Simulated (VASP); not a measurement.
# Hf₈Cl: convergence, adsorption on a surface

Hf₈Cl, slab, 9 atoms in the cell. RPBE; PAW potentials Hf_pv, Cl (PBE set). VASP 6.6.1.

Wanted: adsorption energy within 0.03 eV per adsorbate; forces on adsorbate within 0.05 eV/Å.

Crystal: Hf, P6_3/mmc; Face: (1 0 0); Dipole correction: yes; Starting cell: bulk cell relaxed first with the same functional.

The series start from vacuum (Å): 12; Cutoff ENCUT (eV): 340; k spacing (1/Å): 0.3; Smearing SIGMA (eV): 0.1; vacuum around the gas molecule (Å): 10; correction: LDIPOL; PREC: Accurate; ALGO: Normal; atomic planes: 6. Each series keeps the choices made before it, and each single choice may use up half of a tolerance. Times cover all steps of a run.

## Vacuum (Å)

| Vacuum (Å) | Adsorption energy (eV per adsorbate) | Forces on adsorbate, largest deviation (eV/Å) | Time (s) |
|---|---|---|---|
| 8 | -2.719 | 0.005 | 123 |
| 10 | -2.723 | 0.000 | 130 |
| 12 | -2.723 | 0.000 | 186 |
| 16 (reference) | -2.724 | 0.000 | 195 |

## Cutoff ENCUT (eV)

| Cutoff ENCUT (eV) | Adsorption energy (eV per adsorbate) | Forces on adsorbate, largest deviation (eV/Å) | Time (s) |
|---|---|---|---|
| 260 | -2.726 | 0.007 | 88 |
| 300 | -2.721 | 0.001 | 104 |
| 340 | -2.719 | 0.001 | 123 |
| 470 (reference) | -2.719 | 0.000 | 224 |

## k spacing (1/Å)

| k spacing (1/Å) | Adsorption energy (eV per adsorbate) | Forces on adsorbate, largest deviation (eV/Å) | Time (s) |
|---|---|---|---|
| 0.5 | -2.773 | 0.020 | 81 |
| 0.4 | -2.644 | 0.016 | 104 |
| 0.3 | -2.726 | 0.003 | 88 |
| 0.16 (reference) | -2.728 | 0.000 | 229 |

## Smearing SIGMA (eV)

| Smearing SIGMA (eV) | Adsorption energy (eV per adsorbate) | Forces on adsorbate, largest deviation (eV/Å) | Time (s) |
|---|---|---|---|
| 0.3 | -2.723 | 0.010 | 109 |
| 0.2 | -2.725 | 0.004 | 95 |
| 0.1 | -2.726 | 0.000 | 88 |
| 0.05 (reference) | -2.724 | 0.000 | 94 |

## Vacuum around the gas molecule (Å)

| Vacuum around the gas molecule (Å) | Adsorption energy (eV per adsorbate) | Forces on adsorbate, largest deviation (eV/Å) | Time (s) |
|---|---|---|---|
| 5 | -2.727 | 0.000 | 78 |
| 7 | -2.724 | 0.000 | 85 |
| 10 | -2.723 | 0.000 | 109 |
| 13 (reference) | -2.723 | 0.000 | 114 |

## Correction

| Correction | Adsorption energy (eV per adsorbate) | Forces on adsorbate, largest deviation (eV/Å) | Time (s) |
|---|---|---|---|
| LDIPOL | -2.727 | 0.000 | 78 |
| IDIPOL 3 alone (energy only) | -2.628 | 0.163 | 78 |

## PREC

| PREC | Adsorption energy (eV per adsorbate) | Forces on adsorbate, largest deviation (eV/Å) | Time (s) |
|---|---|---|---|
| Accurate | -2.727 | 0.000 | 78 |
| Normal | -2.728 | 0.004 | 40 |

## ALGO

| ALGO | Adsorption energy (eV per adsorbate) | Forces on adsorbate, largest deviation (eV/Å) | Time (s) |
|---|---|---|---|
| Normal | -2.728 | 0.000 | 40 |
| Fast | -2.729 | 0.001 | 61 |

## Atomic planes

| Atomic planes | Adsorption energy (eV per adsorbate) | Forces on adsorbate, largest deviation (eV/Å) | Time (s) |
|---|---|---|---|
| 4 | -2.752 | 0.019 | 22 |
| 6 | -2.728 | 0.010 | 40 |
| 8 (reference) | -2.747 | 0.000 | 54 |

## Question

The rows run from the loosest to the tightest (no order: correction, PREC, ALGO). For each series: choose the loosest value from which every tighter one stays within half of the tolerance; where there is no order, keep the first row unless others stay within half of the tolerance and take at least 30 % less time, and then take the fastest.

## Answer

- vacuum (Å): 8
- Cutoff ENCUT (eV): 260
- k spacing (1/Å): 0.3
- Smearing SIGMA (eV): 0.3
- vacuum around the gas molecule (Å): 5
- correction: LDIPOL
- PREC: Normal
- ALGO: Normal
- atomic planes: 8, the tightest run, since the next looser one is off by more than half of the tolerance (convergence isn't shown beyond it)

- Smearing SIGMA (eV): taking the looser value saves no time here.

## All choices together

| Input | Adsorption energy (eV per adsorbate) | Forces on adsorbate, largest deviation (eV/Å) | Time (s) |
|---|---|---|---|
| program defaults, no dipole correction, 8 A of vacuum, k spacing 0.5 1/A (naive) | -2.742 | 0.149 | 21 |
| chosen settings | -2.747 | 0.008 | 54 |
| reference settings throughout | -2.752 | 0.000 | 1036 |

The chosen settings stay within the tolerance of the reference run, but the reference itself isn't shown to be converged in: atomic planes.

Values of the reference run: Forces on adsorbate: 0, 0, -2.213 eV/Å.

## The input

INCAR.step1:
```
SYSTEM = Hf6Cl
PREC     = Normal         ! precision mode
ENCUT    = 260            ! plane-wave cutoff, eV
EDIFF    = 1E-6           ! SCF threshold, eV
ISMEAR   = 0              ! smearing method
SIGMA    = 0.01           ! smearing width, eV
LREAL    = .False.        ! projectors in reciprocal space
LASPH    = .True.         ! aspherical terms in the spheres
ALGO     = Normal         ! electronic algorithm
NELM     = 120            ! most SCF steps
LWAVE    = .False.        ! write WAVECAR
LCHARG   = .False.        ! write CHGCAR
GGA      = RP             ! functional
IBRION   = 2              ! ionic algorithm
NSW      = 40             ! ionic steps
EDIFFG   = -0.01          ! ionic threshold
ISYM     = 0             
```

INCAR.step2:
```
SYSTEM = Hf8Cl
PREC     = Normal         ! precision mode
ENCUT    = 260            ! plane-wave cutoff, eV
EDIFF    = 1E-7           ! SCF threshold, eV
ISMEAR   = 1              ! smearing method
SIGMA    = 0.3            ! smearing width, eV
LREAL    = Auto         
LASPH    = .True.         ! aspherical terms in the spheres
ALGO     = Normal         ! electronic algorithm
NELM     = 120            ! most SCF steps
LWAVE    = .False.        ! write WAVECAR
LCHARG   = .False.        ! write CHGCAR
GGA      = RP             ! functional
KPAR     = 4            
LVHAR    = .True.       
LVACPOTAV= .True.       
LDIPOL   = .True.       
IDIPOL   = 3            
DIPOL    = 0.5 0.5 0.5  
AMIN     = 0.01          
```

KPOINTS.step1:
```
Automatic mesh
0
Gamma
  1 1 1
  0 0 0
```

KPOINTS.step2:
```
Automatic mesh
0
Gamma
  7 5 1
  0 0 0
```

POSCAR.step1:
```
Cl
1.0
    7.0000000000      0.0000000000      0.0000000000
    0.0000000000      7.3000000000      0.0000000000
    0.0000000000      0.0000000000      7.6000000000
Cl
2
Direct
    0.5000000000      0.5000000000      0.3684210527
    0.5000000000      0.5000000000      0.6315789473
```

POSCAR.step2:
```
Hf
1.0
    3.2290472934      0.0000000000      0.0000000000
    0.0000000000      5.0922267219      0.0000000000
    0.0000000000      0.0000000000     17.3214566393
Hf
8
Direct
    0.0000000050      0.7500000000      0.2847419696
    0.4999999950      0.2500000000      0.2309274609
    0.5000000050      0.7500000000      0.4461854928
    0.9999999950      0.2500000000      0.3923709841
    0.0000000050      0.7500000000      0.6076290159
    0.4999999950      0.2500000000      0.5538145072
    0.5000000050      0.7500000000      0.7690725391
    0.9999999950      0.2500000000      0.7152580304
```

POSCAR.step3:
```
Hf8Cl
1.0
    3.2290472934      0.0000000000      0.0000000000
    0.0000000000      5.0922267219      0.0000000000
    0.0000000000      0.0000000000     19.6848137622
Hf Cl
8 1
Direct
    0.0000000050      0.7500000000      0.2505558721
    0.4999999950      0.2500000000      0.2032023289
    0.5000000050      0.7500000000      0.3926164992
    0.9999999950      0.2500000000      0.3452629560
    0.0000000050      0.7500000000      0.5346771262
    0.4999999950      0.2500000000      0.4873235829
    0.5000000050      0.7500000000      0.6767377533
    0.9999999950      0.2500000000      0.6293842100
    0.0000000050      0.7500000000      0.7967976711
```

Commands (each step's output is kept before the next begins):
```
cat potpaw_PBE.64/Cl/POTCAR > POTCAR
cp INCAR.step1 INCAR
cp KPOINTS.step1 KPOINTS
cp POSCAR.step1 POSCAR
mpirun -np 4 vasp_gam > vasp.out
cat potpaw_PBE.64/Hf_pv/POTCAR > POTCAR
rm WAVECAR CHG
cp INCAR.step2 INCAR
cp KPOINTS.step2 KPOINTS
cp POSCAR.step2 POSCAR
mpirun -np 4 vasp_std > vasp.out
cat potpaw_PBE.64/Hf_pv/POTCAR potpaw_PBE.64/Cl/POTCAR > POTCAR
rm WAVECAR CHG
cp POSCAR.step3 POSCAR
mpirun -np 4 vasp_std > vasp.out
```

Limits: Cl on the (100) face, one per 1×1 surface cell, energies counted from the clean slab and half a Cl₂ molecule; the program found no field-free region, so the vacuum level is rough; the atoms keep their starting positions, so the number serves for convergence, not as the relaxed result.

The chosen input took VASP 6.6.1 54 s on 4 cores (Intel Xeon Platinum 8375C @ 2.90GHz (Ice Lake)), a shared host.

## An input that fails: one k point in the plane

It runs to its end, but against the unchanged starting input it is off by 1.922 eV per adsorbate in the adsorption energy, 0.233 eV/Å in the forces on adsorbate.

k mesh: 7 × 5 × 1 becomes 1 × 1 × 1.

Changes against the starting input:
```
(steps 2 and 3)
- KPAR = 4
```
